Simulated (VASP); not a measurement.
# Ba3PbO (Cm) in VASP: single point with PBEsol

Aim: the single point of Ba3PbO with PBEsol.

All numbers are computed with VASP 6.6.1; they aren't measurements. Logs are shortened: lines on timing, memory, paths and dates and some standing lists are left out, and cuts for length are marked.

## (1) The cell of the first run

Symmetry: Cm, No. 8, monoclinic system. Conventional cell: a = 7.720 Å, b = 7.720 Å, c = 5.459 Å, α = 90.00°, β = 90.00°, γ = 90.00°. Ba (site symmetry 1) has 2 O at 2.67 to 2.81 Å within 3.5 Å. Within 3.3 Å of Ba (site symmetry m) lie 2 O at 2.53 to 2.93 Å. Within 5.1 Å of Pb (site symmetry m) lie 12 Ba at 3.86 Å and 8 O at 4.53 to 4.93 Å. O (site symmetry m) has 6 Ba at 2.53 to 2.93 Å within 3.3 Å.

## (2) Single point, PBEsol (atom 5 (O) moved by (-0.100, -0.200) A along [1 1 0] and z)

Input file INCAR:

```
  ALGO = Fast
  EDIFF = 1E-6
  ENCUT = 520
  GGA = PS
  ISIF = 2
  ISMEAR = 0
  LASPH = True
  LCHARG = True
  LELF = True
  LREAL = False
  LVHAR = True
  LWAVE = False
  NBANDS = 33
  NELM = 80
  PREC = Accurate
  SIGMA = 0.15
```

Input file KPOINTS:

```
k-points
0
Gamma
  10 10 10
```

Input file POSCAR:

```
Ba3PbO
1.0
    5.4590000000      0.0000000000      0.0000000000
    0.0000000000      5.4590000000      0.0000000000
    0.0000000000      0.0000000000      5.4590000000
Ba Pb O
3 1 1
Direct
    0.0000000000      0.5000000000      0.5000000000
    0.5000000000      0.0000000000      0.5000000000
    0.5000000000      0.5000000000      0.0000000000
    0.0000000000      0.0000000000      0.0000000000
    0.4870469540      0.4870469540      0.4633632533
```

Potentials or basis: VASP PAW PBE potentials, release 64 (Ba_sv, Pb_d, O).

Started as:

```
$ cat potpaw_PBE.64/Ba_sv/POTCAR potpaw_PBE.64/Pb_d/POTCAR potpaw_PBE.64/O/POTCAR > POTCAR
$ mpirun -np 1 vasp_std > vasp.out
```

OUTCAR:

```text
EDIFF = 1E-6
   ENCUT = 520
   GGA = PS
   ISIF = 2
   ISMEAR = 0
   LASPH = True
   LREAL = False
   NELM = 80
   PREC = Accurate

 ion  position               nearest neighbor table
   1  0.000  0.500  0.500-   5 2.67   5 2.81   4 3.86   2 3.86   3 3.86   4 3.86   2 3.86   4 3.86
                             4 3.86   2 3.86   3 3.86   3 3.86   3 3.86   2 3.86
   2  0.500  0.000  0.500-   5 2.67   5 2.81   4 3.86   1 3.86   3 3.86   4 3.86   1 3.86   3 3.86
                             3 3.86   3 3.86   1 3.86   4 3.86   4 3.86   1 3.86
   3  0.500  0.500  0.000-   5 2.53   5 2.93   4 3.86   1 3.86   1 3.86   2 3.86   2 3.86   2 3.86
                             4 3.86   2 3.86   1 3.86   4 3.86   1 3.86   4 3.86
   4  0.000  0.000  0.000-   1 3.86   2 3.86   3 3.86   1 3.86   2 3.86   1 3.86   3 3.86   1 3.86
                             2 3.86   3 3.86   2 3.86   3 3.86
   5  0.487  0.487  0.463-   3 2.53   2 2.67   1 2.67   2 2.81   1 2.81   3 2.93

  LATTYP: Found a simple cubic cell.
 ALAT       =     5.4590000000

  Lattice vectors:

 A1 = (   5.4590000000,   0.0000000000,   0.0000000000)
 A2 = (   0.0000000000,   5.4590000000,   0.0000000000)
 A3 = (   0.0000000000,   0.0000000000,   5.4590000000)

Analysis of symmetry for initial positions (statically):
=====================================================================
 Subroutine PRICEL returns:
 Original cell was already a primitive cell.

 Routine SETGRP: Setting up the symmetry group for a
 simple cubic supercell.

 Subroutine GETGRP returns: Found  2 space group operations
 (whereof  2 operations were pure point group operations)
 out of a pool of 48 trial point group operations.

The static configuration has the point symmetry C_1h.

Analysis of symmetry for dynamics (positions and initial velocities):
=====================================================================
 Subroutine PRICEL returns:
 Original cell was already a primitive cell.

 Routine SETGRP: Setting up the symmetry group for a
 simple cubic supercell.

 Subroutine GETGRP returns: Found  2 space group operations
 (whereof  2 operations were pure point group operations)
 out of a pool of 48 trial point group operations.

The dynamic configuration has the point symmetry C_1h.

 Subroutine INISYM returns: Found  2 space group operations
 (whereof  2 operations are pure point group operations),
 and found     1 'primitive' translations

----------------------------------------------------------------------------------------

                                     Primitive cell

  volume of cell :     162.6819

  direct lattice vectors                    reciprocal lattice vectors
     5.459000000  0.000000000  0.000000000     0.183183733  0.000000000  0.000000000
     0.000000000  5.459000000  0.000000000     0.000000000  0.183183733  0.000000000
     0.000000000  0.000000000  5.459000000     0.000000000  0.000000000  0.183183733

  length of vectors
     5.459000000  5.459000000  5.459000000     0.183183733  0.183183733  0.183183733

  position of ions in fractional coordinates (direct lattice)
     0.000000000  0.500000000  0.500000000
     0.500000000  0.000000000  0.500000000
     0.500000000  0.500000000  0.000000000
     0.000000000  0.000000000  0.000000000
     0.487046954  0.487046954  0.463363253

  ion indices of the primitive-cell ions
   primitive index   ion index
                 1           1
                 2           2
                 3           3
                 4           4
                 5           5

----------------------------------------------------------------------------------------

 KPOINTS: k-points

Automatic generation of k-mesh.
 Grid dimensions read from file:
 generate k-points for:   10   10   10

 Generating k-lattice:

  Cartesian coordinates                     Fractional coordinates (reciprocal lattice)
     0.018318373  0.000000000  0.000000000     0.100000000  0.000000000  0.000000000
     0.000000000  0.018318373  0.000000000     0.000000000  0.100000000  0.000000000
     0.000000000  0.000000000  0.018318373     0.000000000  0.000000000  0.100000000

  Length of vectors
     0.018318373  0.018318373  0.018318373

  Shift w.r.t. Gamma in fractional coordinates (k-lattice)
     0.000000000  0.000000000  0.000000000

 Subroutine IBZKPT returns following result:
 ===========================================

 Found    282 irreducible k-points:

 Following reciprocal coordinates:
            Coordinates               Weight
  0.000000  0.000000  0.000000      1.000000
  0.100000  0.000000  0.000000      4.000000
  0.000000  0.000000  0.100000      2.000000
  0.200000  0.000000  0.000000      4.000000
  0.000000  0.000000  0.200000      2.000000
  0.300000  0.000000  0.000000      4.000000
[... 16 lines left out ...]
  0.000000  0.300000  0.100000      4.000000
  0.100000  0.000000  0.300000      4.000000
 [... further k-points ...]
   k-points           NKPTS =    282   k-points in BZ     NKDIM =    282   number of bands    NBANDS=     33
   number of dos      NEDOS =    301   number of ions     NIONS =      5
   total plane-waves  NPLWV =  74088
   dimension x,y,z NGX =    42 NGY =   42 NGZ =   42
   dimension x,y,z NGXF=    84 NGYF=   84 NGZF=   84
   ions per type =               3   1   1
   NGX,Y,Z   is equivalent  to a cutoff of  12.79, 12.79, 12.79 a.u.
   NGXF,Y,Z  is equivalent  to a cutoff of  25.58, 25.58, 25.58 a.u.
 SYSTEM =  unknown system
   PREC   = accura    normal or accurate (medium, high low for compatibility)
   ISTART =      0    job   : 0-new  1-cont  2-samecut
   ICHARG =      2    charge: 1-file 2-atom 10-const
   ISPIN  =      1    spin polarized calculation?
   LNONCOLLINEAR =      F non collinear calculations
   LSORBIT =      F    spin-orbit coupling
   LASPH  =      T    aspherical Exc in radial PAW
   ENCUT  =  520.0 eV  38.22 Ry    6.18 a.u.  10.15 10.15 10.15*2*pi/ulx,y,z
   NELM   =     80;   NELMIN=  2; NELMDL= -5     # of ELM steps
   EDIFF  = 0.1E-05   stopping-criterion for ELM
   LREAL  =      F    real-space projection
[... 7 lines left out ...]
   TEBEG  =    0.0;   TEEND  =   0.0 temperature during run
   PSTRESS=    0.0 pullay stress
   NELECT =      50.0000    total number of electrons
   NUPDOWN=      -1.0000    fix difference up-down
   EMIN   =  10.00;   EMAX   =-10.00  energy-range for DOS
   EFERMI =   0.00;   METHOD = LEGACY
   ISMEAR =     0;   SIGMA  =   0.15  broadening in eV -4-tet -1-fermi 0-gaus
   EFERMI_NEDOS =   21; number of points for ismear=-14 and -15
   IALGO  =     68    algorithm
   IMIX   =      4    mixing-type and parameters
     AMIX     =   0.40;   BMIX     =  1.00
     AMIX_MAG =   1.60;   BMIX_MAG =  1.00
  volume/ion in A,a.u.               =      32.54       219.57
  Fermi-wavevector in a.u.,A,eV,Ry     =   1.104804  2.087776 16.607148  1.220591
  Thomas-Fermi vector in A             =   2.241282
   LORBIT       =      0    0 simple, 1 ext, 2 COOP (PROOUT), +10 PAW based schemes
   GGA     = PS    functional components
   LHFCALC =     F    Hartree Fock is set to
   AEXX    =    0.0000 exact exchange contribution
   IVDW    =     0    specifies the selected vdW correction
   LEPSILON=     F    determine dielectric tensor
   LRPA    =     F    only Hartree local field effects (RPA)
 non-spin polarized calculation
 RMM-DIIS sequential band-by-band and
 Gauss-broadening in eV      SIGMA  =   0.15
  energy-cutoff  :      520.00
  volume of cell :      162.68
 maximum number of plane-waves:      4416
 NGX is ok and might be reduce to    42
   NGX = 21   NGY = 21   NGZ = 21

 number of electron      50.0000002 magnetization

 Free energy of the ion-electron system (eV)
  ---------------------------------------------------
  ext. energy  EPLUGINS =         0.00000000
  ---------------------------------------------------
  free energy    TOTEN  =       -22.60836959 eV

  energy without entropy =      -22.60378005  energy(sigma->0) =      -22.60607482

 E-fermi :   3.7284     XC(G=0):  -9.2788

 val. band max:        3.7017829683   @ k =   0.1000   0.0000   0.0000
 cond. band min:       3.7361869061   @ k =  -0.1000   0.1000   0.0000
 fundamental gap:      0.0344039378
 Fermi energy:         3.7283645395

 k-point     1 :       0.0000    0.0000    0.0000
  band No.  band energies     occupation
      1     -24.6844      2.00000
      2     -24.4391      2.00000
      3     -24.3869      2.00000
      4     -14.0266      2.00000
      5     -12.0469      2.00000
      6     -12.0469      2.00000
[... 25 lines left out ...]
     32       6.8396      0.00000
     33       7.2898      0.00000

 k-point     2 :       0.1000    0.0000    0.0000
  band No.  band energies     occupation
      1     -24.6785      2.00000
      2     -24.4433      2.00000
      3     -24.3883      2.00000
      4     -14.0491      2.00000
      5     -12.0482      2.00000
      6     -12.0480      2.00000
[... 25 lines left out ...]
     32       6.9312      0.00000
     33       7.4130      0.00000

 k-point     3 :       0.0000    0.0000    0.1000
  band No.  band energies     occupation
      1     -24.6792      2.00000
      2     -24.4390      2.00000
      3     -24.3918      2.00000
      4     -14.0495      2.00000
      5     -12.0482      2.00000
      6     -12.0482      2.00000
[... 25 lines left out ...]
     32       6.9391      0.00000
     33       7.4088      0.00000

 k-point     4 :       0.2000    0.0000    0.0000
  band No.  band energies     occupation
      1     -24.6614      2.00000
      2     -24.4566      2.00000
      3     -24.3911      2.00000
      4     -14.1056      2.00000
      5     -12.0515      2.00000
      6     -12.0513      2.00000
[... 673 lines left out ...]
     32       6.6995      0.00000
     33       7.3285      0.00000

 k-point    23 :       0.0000    0.3000    0.1000
  band No.  band energies     occupation
      1     -24.6314      2.00000
      2     -24.4787      2.00000
      3     -24.3974      2.00000
      4     -14.1954      2.00000
      5     -12.0555      2.00000
      6     -12.0553      2.00000
[... 25 lines left out ...]
     32       6.7016      0.00000
     33       7.3240      0.00000

 k-point    24 :       0.1000    0.0000    0.3000
  band No.  band energies     occupation
      1     -24.6395      2.00000
      2     -24.4426      2.00000
      3     -24.4254      2.00000
      4     -14.1975      2.00000
      5     -12.0558      2.00000
      6     -12.0556      2.00000
[... 25 lines left out ...]
     32       6.7246      0.00000
     33       7.3832      0.00000

 [... further k-points ...]
[... 5 lines left out ...]
  --------------------------------------------------------------------------------------
  -------------------------------------------------------------------------------------
  Total       -0.1532595     -0.1532595      0.4280081      0.0093536      0.0158471      0.0158471
  in kB       -1.5093803     -1.5093803      4.2152499      0.0921193      0.1560710      0.1560709
  external PRESSURE =       0.3988297 kB  Pullay stress =       0.0000000 kB

 VOLUME and BASIS-vectors are now :
 -----------------------------------------------------------------------------
  energy-cutoff  :      520.00
  volume of cell :      162.68
      direct lattice vectors                 reciprocal lattice vectors
     5.459000000  0.000000000  0.000000000     0.183183733  0.000000000  0.000000000
     0.000000000  5.459000000  0.000000000     0.000000000  0.183183733  0.000000000
     0.000000000  0.000000000  5.459000000     0.000000000  0.000000000  0.183183733

 POSITION                                       TOTAL-FORCE (eV/Angst)
 -----------------------------------------------------------------------------------
      0.00000      2.72950      2.72950        -0.034964     -0.032518     -0.090971
      2.72950      0.00000      2.72950        -0.032518     -0.034964     -0.090971
      2.72950      2.72950      0.00000        -0.024741     -0.024741     -0.186787
      0.00000      0.00000      0.00000        -0.018345     -0.018345     -0.050298
      2.65879      2.65879      2.52950         0.110567      0.110567      0.419027
 -----------------------------------------------------------------------------------
    total drift:                                0.000113      0.000113      0.000248

  FREE ENERGIE OF THE ION-ELECTRON SYSTEM (eV)
  ---------------------------------------------------
  free  energy   TOTEN  =       -22.6083695887 eV

  energy  without entropy=      -22.6037800465  energy(sigma->0) =      -22.60607482
```

Wall time 73 min (1 thread of Oxide Virtual Turin-like, shared host); peak memory 1.3 GiB.

What came out:

| Property | Result |
| --- | --- |
| Free energy | -22.6084 eV |
| Pressure | 0.0 GPa |
| Largest force | 0.447 eV/Å |
| Band gap on the k mesh | zero (bands 25 and 26 overlap by 0.07 eV) |

Forces in eV/Å, atoms in the order of the input:
```
Ba  -0.035 -0.033 -0.091
Ba  -0.033 -0.035 -0.091
Ba  -0.025 -0.025 -0.187
Pb  -0.018 -0.018 -0.050
O    0.111  0.111  0.419
```

Stress tensor (GPa, compression positive):
```
-0.15  0.01  0.02
 0.01 -0.15  0.02
 0.02  0.02  0.42
```

Caveat: the cell differs from its parent crystal (atom 5 (O) moved by (-0.100, -0.200) A along [1 1 0] and z); the PAW data sets were made with another functional, which shifts forces and pressure a little; spin-orbit coupling is left out, which moves the levels of the heavy elements.

The gap in the log of VASP goes by the Fermi energy; the results here count the filled bands.